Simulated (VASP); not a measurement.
# Li3Mg (Pm-3m) in VASP: a series of runs

The runs below take Li3Mg through single point, with r2SCAN.

All numbers are computed with VASP 6.6.1; they aren't measurements. Logs are shortened: lines on timing, memory, paths and dates and some standing lists are left out, and cuts for length are marked.

### 1 The cell of the first run

The structure is cubic, space group Pm-3m (No. 221). The conventional cell has a = 4.124 Å, b = 4.124 Å, c = 4.124 Å, α = 90.00°, β = 90.00°, γ = 90.00°. Within 3.8 Å of Li (site symmetry 4/mmm) lie 8 Li at 2.92 Å and 4 Mg at 2.92 Å. Within 3.8 Å of Mg (site symmetry m-3m) lie 12 Li at 2.92 Å.

### 2 Single point, r2SCAN

Input file POSCAR:

```
Li3Mg
1.0
    4.1239194905      0.0000000000      0.0000000000
    0.0000000000      4.1239194905      0.0000000000
    0.0000000000      0.0000000000      4.1239194905
Li Mg
3 1
Direct
    0.5000000000      0.5000000000      0.0000000000
    0.5000000000      0.0000000000      0.5000000000
    0.0000000000      0.5000000000      0.5000000000
    0.0000000000      0.0000000000      0.0000000000
```

Input file INCAR.step1:

```
SYSTEM = Li3Mg
PREC     = Accurate       ! precision mode
ENCUT    = 520            ! plane-wave cutoff, eV
ISMEAR   = 1              ! smearing method
SIGMA    = 0.1            ! smearing width, eV
LREAL    = .FALSE.        ! projectors in reciprocal space
LASPH    = .TRUE.         ! aspherical terms in the spheres
NELM     = 60             ! most SCF steps
NBANDS   = 14             ! bands
GGA      = PE             ! functional
ALGO     = Normal         ! electronic algorithm
EDIFF    = 1E-4           ! SCF threshold, eV
LWAVE    = .TRUE.         ! write WAVECAR
LCHARG   = .FALSE.        ! write CHGCAR
```

Input file INCAR.step2:

```
SYSTEM = Li3Mg
PREC     = Accurate       ! precision mode
ENCUT    = 520            ! plane-wave cutoff, eV
EDIFF    = 1E-6           ! SCF threshold, eV
ISMEAR   = 1              ! smearing method
SIGMA    = 0.1            ! smearing width, eV
LREAL    = .FALSE.        ! projectors in reciprocal space
LASPH    = .TRUE.         ! aspherical terms in the spheres
NELM     = 60             ! most SCF steps
ALGO     = Normal         ! electronic algorithm
ISIF     = 2              ! what is computed and relaxed
LWAVE    = .FALSE.        ! write WAVECAR
LCHARG   = .FALSE.        ! write CHGCAR
METAGGA  = R2SCAN         ! meta-GGA
LMIXTAU  = .TRUE.       
NBANDS   = 14             ! bands
ISTART   = 1
```

Input file KPOINTS:

```
regular mesh
0
G
  6 6 6
  0 0 0
```

Potentials or basis: VASP PAW PBE potentials, release 64 (Li_sv, Mg).

Started as:

```console
cat potpaw_PBE.64/Li_sv/POTCAR potpaw_PBE.64/Mg/POTCAR > POTCAR
cp INCAR.step1 INCAR
mpirun -np 1 vasp_std > vasp.out
cp INCAR.step2 INCAR
mpirun -np 1 vasp_std > vasp.out
```

OUTCAR:

```text
SYSTEM = Li3Mg
   PREC = Accurate
   ENCUT = 520
   EDIFF = 1E-6
   ISMEAR = 1
   LREAL = .FALSE.
   LASPH = .TRUE.
   NELM = 60
   ISIF = 2
   METAGGA = R2SCAN
   ISTART = 1

 ion  position               nearest neighbor table
   1  0.500  0.500  0.000-   4 2.92   4 2.92   4 2.92   4 2.92
   2  0.500  0.000  0.500-   4 2.92   4 2.92   4 2.92   4 2.92
   3  0.000  0.500  0.500-   4 2.92   4 2.92   4 2.92   4 2.92
   4  0.000  0.000  0.000-   1 2.92   2 2.92   3 2.92   2 2.92   3 2.92   1 2.92   3 2.92   3 2.92
                             1 2.92   2 2.92   2 2.92   1 2.92

  LATTYP: Found a simple cubic cell.
 ALAT       =     4.1239194905

  Lattice vectors:

 A1 = (   4.1239194905,   0.0000000000,   0.0000000000)
 A2 = (   0.0000000000,   4.1239194905,   0.0000000000)
 A3 = (   0.0000000000,   0.0000000000,   4.1239194905)

Analysis of symmetry for initial positions (statically):
=====================================================================
 Subroutine PRICEL returns:
 Original cell was already a primitive cell.

 Routine SETGRP: Setting up the symmetry group for a
 simple cubic supercell.

 Subroutine GETGRP returns: Found 48 space group operations
 (whereof 48 operations were pure point group operations)
 out of a pool of 48 trial point group operations.

The static configuration has the point symmetry O_h .

Analysis of symmetry for dynamics (positions and initial velocities):
=====================================================================
 Subroutine PRICEL returns:
 Original cell was already a primitive cell.

 Routine SETGRP: Setting up the symmetry group for a
 simple cubic supercell.

 Subroutine GETGRP returns: Found 48 space group operations
 (whereof 48 operations were pure point group operations)
 out of a pool of 48 trial point group operations.

The dynamic configuration has the point symmetry O_h .

 Subroutine INISYM returns: Found 48 space group operations
 (whereof 48 operations are pure point group operations),
 and found     1 'primitive' translations

----------------------------------------------------------------------------------------

                                     Primitive cell

  volume of cell :      70.1343

  direct lattice vectors                    reciprocal lattice vectors
     4.123919490  0.000000000  0.000000000     0.242487760  0.000000000  0.000000000
     0.000000000  4.123919490  0.000000000     0.000000000  0.242487760  0.000000000
     0.000000000  0.000000000  4.123919490     0.000000000  0.000000000  0.242487760

  length of vectors
     4.123919490  4.123919490  4.123919490     0.242487760  0.242487760  0.242487760

  position of ions in fractional coordinates (direct lattice)
     0.500000000  0.500000000  0.000000000
     0.500000000  0.000000000  0.500000000
     0.000000000  0.500000000  0.500000000
     0.000000000  0.000000000  0.000000000

  ion indices of the primitive-cell ions
   primitive index   ion index
                 1           1
                 2           2
                 3           3
                 4           4

----------------------------------------------------------------------------------------

 KPOINTS: regular mesh

Automatic generation of k-mesh.
 Grid dimensions read from file:
 generate k-points for:    6    6    6

 Generating k-lattice:

  Cartesian coordinates                     Fractional coordinates (reciprocal lattice)
     0.040414627  0.000000000  0.000000000     0.166666667  0.000000000  0.000000000
     0.000000000  0.040414627  0.000000000     0.000000000  0.166666667  0.000000000
     0.000000000  0.000000000  0.040414627     0.000000000  0.000000000  0.166666667

  Length of vectors
     0.040414627  0.040414627  0.040414627

  Shift w.r.t. Gamma in fractional coordinates (k-lattice)
     0.000000000  0.000000000  0.000000000

 Subroutine IBZKPT returns following result:
 ===========================================

 Found     20 irreducible k-points:

 Following reciprocal coordinates:
            Coordinates               Weight
  0.000000  0.000000  0.000000      1.000000
  0.166667  0.000000  0.000000      6.000000
  0.333333  0.000000  0.000000      6.000000
  0.500000  0.000000  0.000000      3.000000
  0.166667  0.166667  0.000000     12.000000
  0.333333  0.166667  0.000000     24.000000
[... 12 lines left out ...]
  0.500000  0.500000  0.333333      6.000000
  0.500000  0.500000  0.500000      1.000000
   k-points           NKPTS =     20   k-points in BZ     NKDIM =     20   number of bands    NBANDS=     14
   number of dos      NEDOS =    301   number of ions     NIONS =      4
   total plane-waves  NPLWV =  32768
   dimension x,y,z NGX =    32 NGY =   32 NGZ =   32
   dimension x,y,z NGXF=    64 NGYF=   64 NGZF=   64
   ions per type =               3   1
   NGX,Y,Z   is equivalent  to a cutoff of  12.90, 12.90, 12.90 a.u.
   NGXF,Y,Z  is equivalent  to a cutoff of  25.80, 25.80, 25.80 a.u.
 SYSTEM =  Li3Mg
   PREC   = accura    normal or accurate (medium, high low for compatibility)
   ISTART =      1    job   : 0-new  1-cont  2-samecut
   ICHARG =      0    charge: 1-file 2-atom 10-const
   ISPIN  =      1    spin polarized calculation?
   LNONCOLLINEAR =      F non collinear calculations
   LSORBIT =      F    spin-orbit coupling
   LASPH  =      T    aspherical Exc in radial PAW
   ENCUT  =  520.0 eV  38.22 Ry    6.18 a.u.   7.67  7.67  7.67*2*pi/ulx,y,z
   NELM   =     60;   NELMIN=  2; NELMDL=  0     # of ELM steps
   EDIFF  = 0.1E-05   stopping-criterion for ELM
   LREAL  =      F    real-space projection
   EDIFFG = 0.1E-04   stopping-criterion for IOM
   NSW    =      0    number of steps for IOM
   IBRION =     -1    ionic relax: 0-MD 1-quasi-New 2-CG
   NFREE  =      0    steps in history (QN), initial steepest desc. (CG)
   ISIF   =      2    stress and relaxation
   ISYM   =      2    0-nonsym 1-usesym 2-fastsym
   POTIM  = 0.5000    time-step for ionic-motion
   TEBEG  =    0.0;   TEEND  =   0.0 temperature during run
   PSTRESS=    0.0 pullay stress
   NELECT =      11.0000    total number of electrons
   NUPDOWN=      -1.0000    fix difference up-down
   EMIN   =  10.00;   EMAX   =-10.00  energy-range for DOS
   EFERMI =   0.00;   METHOD = LEGACY
   ISMEAR =     1;   SIGMA  =   0.10  broadening in eV -4-tet -1-fermi 0-gaus
   EFERMI_NEDOS =   21; number of points for ismear=-14 and -15
   IALGO  =     38    algorithm
   IMIX   =      4    mixing-type and parameters
     AMIX     =   0.40;   BMIX     =  1.00
     AMIX_MAG =   1.60;   BMIX_MAG =  1.00
  volume/ion in A,a.u.               =      17.53       118.32
  Fermi-wavevector in a.u.,A,eV,Ry     =   0.882868  1.668378 10.605130  0.779455
  Thomas-Fermi vector in A             =   2.003557
   LORBIT       =      0    0 simple, 1 ext, 2 COOP (PROOUT), +10 PAW based schemes
   METAGGA = R2SCAN    functional components
   LHFCALC =     F    Hartree Fock is set to
   AEXX    =    0.0000 exact exchange contribution
   IVDW    =     0    specifies the selected vdW correction
   LEPSILON=     F    determine dielectric tensor
   LRPA    =     F    only Hartree local field effects (RPA)
 non-spin polarized calculation
 Methfessel and Paxton  Order N= 1 SIGMA  =   0.10
  energy-cutoff  :      520.00
  volume of cell :       70.13
 maximum number of plane-waves:      1924
 NGX is ok and might be reduce to    32
   NGX = 15   NGY = 15   NGZ = 15

 number of electron      10.9999992 magnetization

 Free energy of the ion-electron system (eV)
  ---------------------------------------------------
  ext. energy  EPLUGINS =         0.00000000
  ---------------------------------------------------
  free energy    TOTEN  =       -11.27945487 eV

  energy without entropy =      -11.28157778  energy(sigma->0) =      -11.28016250

 E-fermi :   1.7433     XC(G=0):  -8.4370

 val. band max:        1.6354803628   @ k =   0.5000   0.3333   0.1667
 cond. band min:       1.7530145018   @ k =   0.1667   0.0000   0.0000
 fundamental gap:      0.1175341391
 Fermi energy:         1.7433360318

 k-point     1 :       0.0000    0.0000    0.0000
  band No.  band energies     occupation
      1     -45.9874      2.00000
      2     -45.9533      2.00000
      3     -45.9533      2.00000
      4      -3.5867      2.00000
      5       3.0739     -0.00000
      6       3.0739     -0.00000
      7       3.0739     -0.00000
      8       6.1581      0.00000
      9       6.1581      0.00000
     10       6.2060      0.00000
     11      11.4425      0.00000
     12      11.4425      0.00000
     13      11.4425      0.00000
     14      12.1496      0.00000

 k-point     2 :       0.1667    0.0000    0.0000
  band No.  band energies     occupation
      1     -45.9855      2.00000
      2     -45.9553      2.00000
      3     -45.9533      2.00000
      4      -3.3858      2.00000
      5       1.7530      0.83703
      6       3.3249     -0.00000
      7       3.3249     -0.00000
      8       6.0354      0.00000
      9       6.2678      0.00000
     10       7.9936      0.00000
     11       9.3221      0.00000
     12       9.3221      0.00000
     13      11.6484      0.00000
     14      11.7159      0.00000

 k-point     3 :       0.3333    0.0000    0.0000
  band No.  band energies     occupation
      1     -45.9802      2.00000
      2     -45.9605      2.00000
      3     -45.9533      2.00000
      4      -2.8042      2.00000
      5       0.0026      2.00000
      6       4.0777      0.00000
      7       4.0777      0.00000
      8       5.8128      0.00000
      9       6.4520      0.00000
     10       7.0857      0.00000
     11       7.0857      0.00000
     12      10.9528      0.00000
     13      11.2507      0.00000
     14      12.0287      0.00000
[... 256 lines left out ...]
 k-point    19 :       0.5000    0.5000    0.3333
  band No.  band energies     occupation
      1     -45.9643      2.00000
      2     -45.9643      2.00000
      3     -45.9643      2.00000
      4       0.2584      2.00000
      5       0.8599      2.00000
      6       0.8599      2.00000
      7       1.3524      2.00000
      8       3.6406     -0.00000
      9       5.2557      0.00000
     10       5.2557      0.00000
     11       5.3819      0.00000
     12      15.0059      0.00000
     13      15.3175      0.00000
     14      15.3175      0.00000

 k-point    20 :       0.5000    0.5000    0.5000
  band No.  band energies     occupation
      1     -45.9643      2.00000
      2     -45.9643      2.00000
      3     -45.9643      2.00000
      4       1.0095      2.00000
      5       1.0095      2.00000
      6       1.0095      2.00000
      7       1.5816      2.04454
      8       2.4051     -0.00000
      9       4.7604      0.00000
     10       4.7604      0.00000
     11       4.7604      0.00000
     12      16.7695      0.00000
     13      16.7695      0.00000
     14      16.7695      0.00000

------------------------ aborting loop because EDIFF is reached ----------------------------------------

  FORCE on cell =-STRESS in cart. coord.  units (eV):
  Direction    XX          YY          ZZ          XY          YZ          ZX
  --------------------------------------------------------------------------------------
  -------------------------------------------------------------------------------------
  Total        1.4064622      1.4064622      1.4064622     -0.0000000      0.0000000      0.0000000
  in kB       32.1298057     32.1298057     32.1298057     -0.0000000      0.0000000      0.0000000
  external PRESSURE =      32.1298057 kB  Pullay stress =       0.0000000 kB

 VOLUME and BASIS-vectors are now :
 -----------------------------------------------------------------------------
  energy-cutoff  :      520.00
  volume of cell :       70.13
      direct lattice vectors                 reciprocal lattice vectors
     4.123919490  0.000000000  0.000000000     0.242487760  0.000000000  0.000000000
     0.000000000  4.123919490  0.000000000     0.000000000  0.242487760  0.000000000
     0.000000000  0.000000000  4.123919490     0.000000000  0.000000000  0.242487760

 POSITION                                       TOTAL-FORCE (eV/Angst)
 -----------------------------------------------------------------------------------
      2.06196      2.06196      0.00000         0.000000      0.000000      0.000000
      2.06196      0.00000      2.06196         0.000000      0.000000      0.000000
      0.00000      2.06196      2.06196         0.000000      0.000000      0.000000
      0.00000      0.00000      0.00000         0.000000      0.000000      0.000000
 -----------------------------------------------------------------------------------
    total drift:                                0.000000     -0.000000     -0.000000

  FREE ENERGIE OF THE ION-ELECTRON SYSTEM (eV)
  ---------------------------------------------------
  free  energy   TOTEN  =       -11.2794548692 eV

  energy  without entropy=      -11.2815777754  energy(sigma->0) =      -11.28016250
```

Wall time 51 s (1 thread of Intel Xeon Platinum 8259CL at 2.50GHz (Skylake/Cascade Lake), shared host); peak memory 0.18 GiB.

What came out:

```yaml
Free_energy: -11.2795 eV
Band_gap_on_the_k_mesh: zero (an odd number of electrons rules out a gap without spin polarisation)
```

Caveat: the cutoff is under 1.25 times the usual one of these potentials, so pressure, stress and relaxed cells hold a basis-set (Pulay) error; the PAW data sets were made with another functional, which shifts forces and pressure a little.

### 3 Single point, r2SCAN

This run uses another cell than the first one, of 18.33 Å³/atom.

Input file POSCAR:

```
Li3Mg
1.0
    4.1854796035      0.0000000000      0.0000000000
    0.0000000000      4.1854796035      0.0000000000
    0.0000000000      0.0000000000      4.1854796035
Li Mg
3 1
Direct
    0.5000000000      0.5000000000      0.0000000000
    0.5000000000      0.0000000000      0.5000000000
    0.0000000000      0.5000000000      0.5000000000
    0.0000000000      0.0000000000      0.0000000000
```

Input file INCAR.step1:

```
SYSTEM = Li3Mg
ALGO = Normal
EDIFF = 1E-4
ENCUT = 520
GGA = PE
ISMEAR = 1
LASPH = .True.
LCHARG = .False.
LREAL = .False.
LWAVE = .True.
NBANDS = 14
NELM = 80
PREC = Accurate
SIGMA = 0.1
```

Input file INCAR.step2:

```
SYSTEM = Li3Mg
ALGO = Normal
EDIFF = 1E-6
ENCUT = 520
ISIF = 2
ISMEAR = 1
ISTART = 1
LASPH = .True.
LCHARG = .False.
LMIXTAU = .True.
LREAL = .False.
LWAVE = .False.
METAGGA = R2SCAN
NBANDS = 14
NELM = 80
PREC = Accurate
SIGMA = 0.1
```

Input file KPOINTS:

```
k-points
0
Gamma
  6 6 6
  0 0 0
```

Potentials or basis: VASP PAW PBE potentials, release 64 (Li_sv, Mg).

Started as:

```console
cat potpaw_PBE.64/Li_sv/POTCAR potpaw_PBE.64/Mg/POTCAR > POTCAR
cp INCAR.step1 INCAR
mpirun -np 1 vasp_std > vasp.out
cp INCAR.step2 INCAR
mpirun -np 1 vasp_std > vasp.out
```

OUTCAR:

```text
SYSTEM = Li3Mg
   EDIFF = 1E-6
   ENCUT = 520
   ISIF = 2
   ISMEAR = 1
   ISTART = 1
   LASPH = .True.
   LREAL = .False.
   METAGGA = R2SCAN
   NELM = 80
   PREC = Accurate

 ion  position               nearest neighbor table
   1  0.500  0.500  0.000-   4 2.96   4 2.96   4 2.96   4 2.96
   2  0.500  0.000  0.500-   4 2.96   4 2.96   4 2.96   4 2.96
   3  0.000  0.500  0.500-   4 2.96   4 2.96   4 2.96   4 2.96
[... 536 lines left out ...]
  Direction    XX          YY          ZZ          XY          YZ          ZX
  --------------------------------------------------------------------------------------
  -------------------------------------------------------------------------------------
  Total        0.9124420      0.9124420      0.9124420      0.0000000     -0.0000000      0.0000000
  in kB       19.9379342     19.9379342     19.9379342      0.0000000     -0.0000000      0.0000000
  external PRESSURE =      19.9379342 kB  Pullay stress =       0.0000000 kB

 VOLUME and BASIS-vectors are now :
 -----------------------------------------------------------------------------
  energy-cutoff  :      520.00
  volume of cell :       73.32
      direct lattice vectors                 reciprocal lattice vectors
     4.185479604  0.000000000  0.000000000     0.238921246  0.000000000  0.000000000
     0.000000000  4.185479604  0.000000000     0.000000000  0.238921246  0.000000000
     0.000000000  0.000000000  4.185479604     0.000000000  0.000000000  0.238921246

 POSITION                                       TOTAL-FORCE (eV/Angst)
 -----------------------------------------------------------------------------------
      2.09274      2.09274      0.00000         0.000000      0.000000      0.000000
      2.09274      0.00000      2.09274         0.000000      0.000000      0.000000
      0.00000      2.09274      2.09274         0.000000      0.000000      0.000000
      0.00000      0.00000      0.00000         0.000000      0.000000      0.000000
 -----------------------------------------------------------------------------------
    total drift:                                0.000000     -0.000000     -0.000000

  FREE ENERGIE OF THE ION-ELECTRON SYSTEM (eV)
  ---------------------------------------------------
  free  energy   TOTEN  =       -11.3362006618 eV

  energy  without entropy=      -11.3386244020  energy(sigma->0) =      -11.33700858
```

OUTCAR.step1:

```text
SYSTEM = Li3Mg
   EDIFF = 1E-4
   ENCUT = 520
   GGA = PE
   ISMEAR = 1
[... 563 lines left out ...]
      2.09274      2.09274      0.00000         0.000000      0.000000      0.000000
      2.09274      0.00000      2.09274         0.000000      0.000000      0.000000
      0.00000      2.09274      2.09274         0.000000      0.000000      0.000000
      0.00000      0.00000      0.00000         0.000000      0.000000      0.000000
 -----------------------------------------------------------------------------------
    total drift:                                0.000000     -0.000000     -0.000000

  FREE ENERGIE OF THE ION-ELECTRON SYSTEM (eV)
  ---------------------------------------------------
  free  energy   TOTEN  =        -7.3069327621 eV

  energy  without entropy=       -7.3093118350  energy(sigma->0) =       -7.30772579
```

OSZICAR.step1:

```text
N       E                     dE             d eps       ncg     rms          rms(c)
DAV:   1     0.388287927350E+02    0.38829E+02   -0.49924E+03   560   0.714E+02
DAV:   2     0.258911161241E+01   -0.36240E+02   -0.35142E+02   638   0.170E+02
DAV:   3    -0.721241784803E+01   -0.98015E+01   -0.96849E+01  1102   0.425E+01
DAV:   4    -0.738202567926E+01   -0.16961E+00   -0.16950E+00   704   0.106E+01
DAV:   5    -0.738667929450E+01   -0.46536E-02   -0.46534E-02   890   0.136E+00    0.986E-01
DAV:   6    -0.733312677340E+01    0.53553E-01   -0.32204E-02   710   0.508E-01    0.591E-01
DAV:   7    -0.730804242820E+01    0.25084E-01   -0.37583E-02   716   0.500E-01    0.134E-01
DAV:   8    -0.730698956888E+01    0.10529E-02   -0.10648E-03   782   0.150E-01    0.277E-02
DAV:   9    -0.730693276211E+01    0.56807E-04   -0.21739E-04   710   0.482E-02
   1 F= -.73069328E+01 E0= -.73077258E+01  d E =0.237907E-02
```

Wall time 57 s (1 thread of Intel Xeon Platinum 8259CL at 2.50GHz (Skylake/Cascade Lake), shared host); peak memory 0.18 GiB.

What came out:

```yaml
Free_energy: -11.3362 eV
Band_gap_on_the_k_mesh: zero (an odd number of electrons rules out a gap without spin polarisation)
```

Caveat: the cutoff is under 1.25 times the usual one of these potentials, so pressure, stress and relaxed cells hold a basis-set (Pulay) error; the PAW data sets were made with another functional, which shifts forces and pressure a little.

[end of part 1 of 2]

The gap in the log of VASP goes by the Fermi energy; the results here count the filled bands.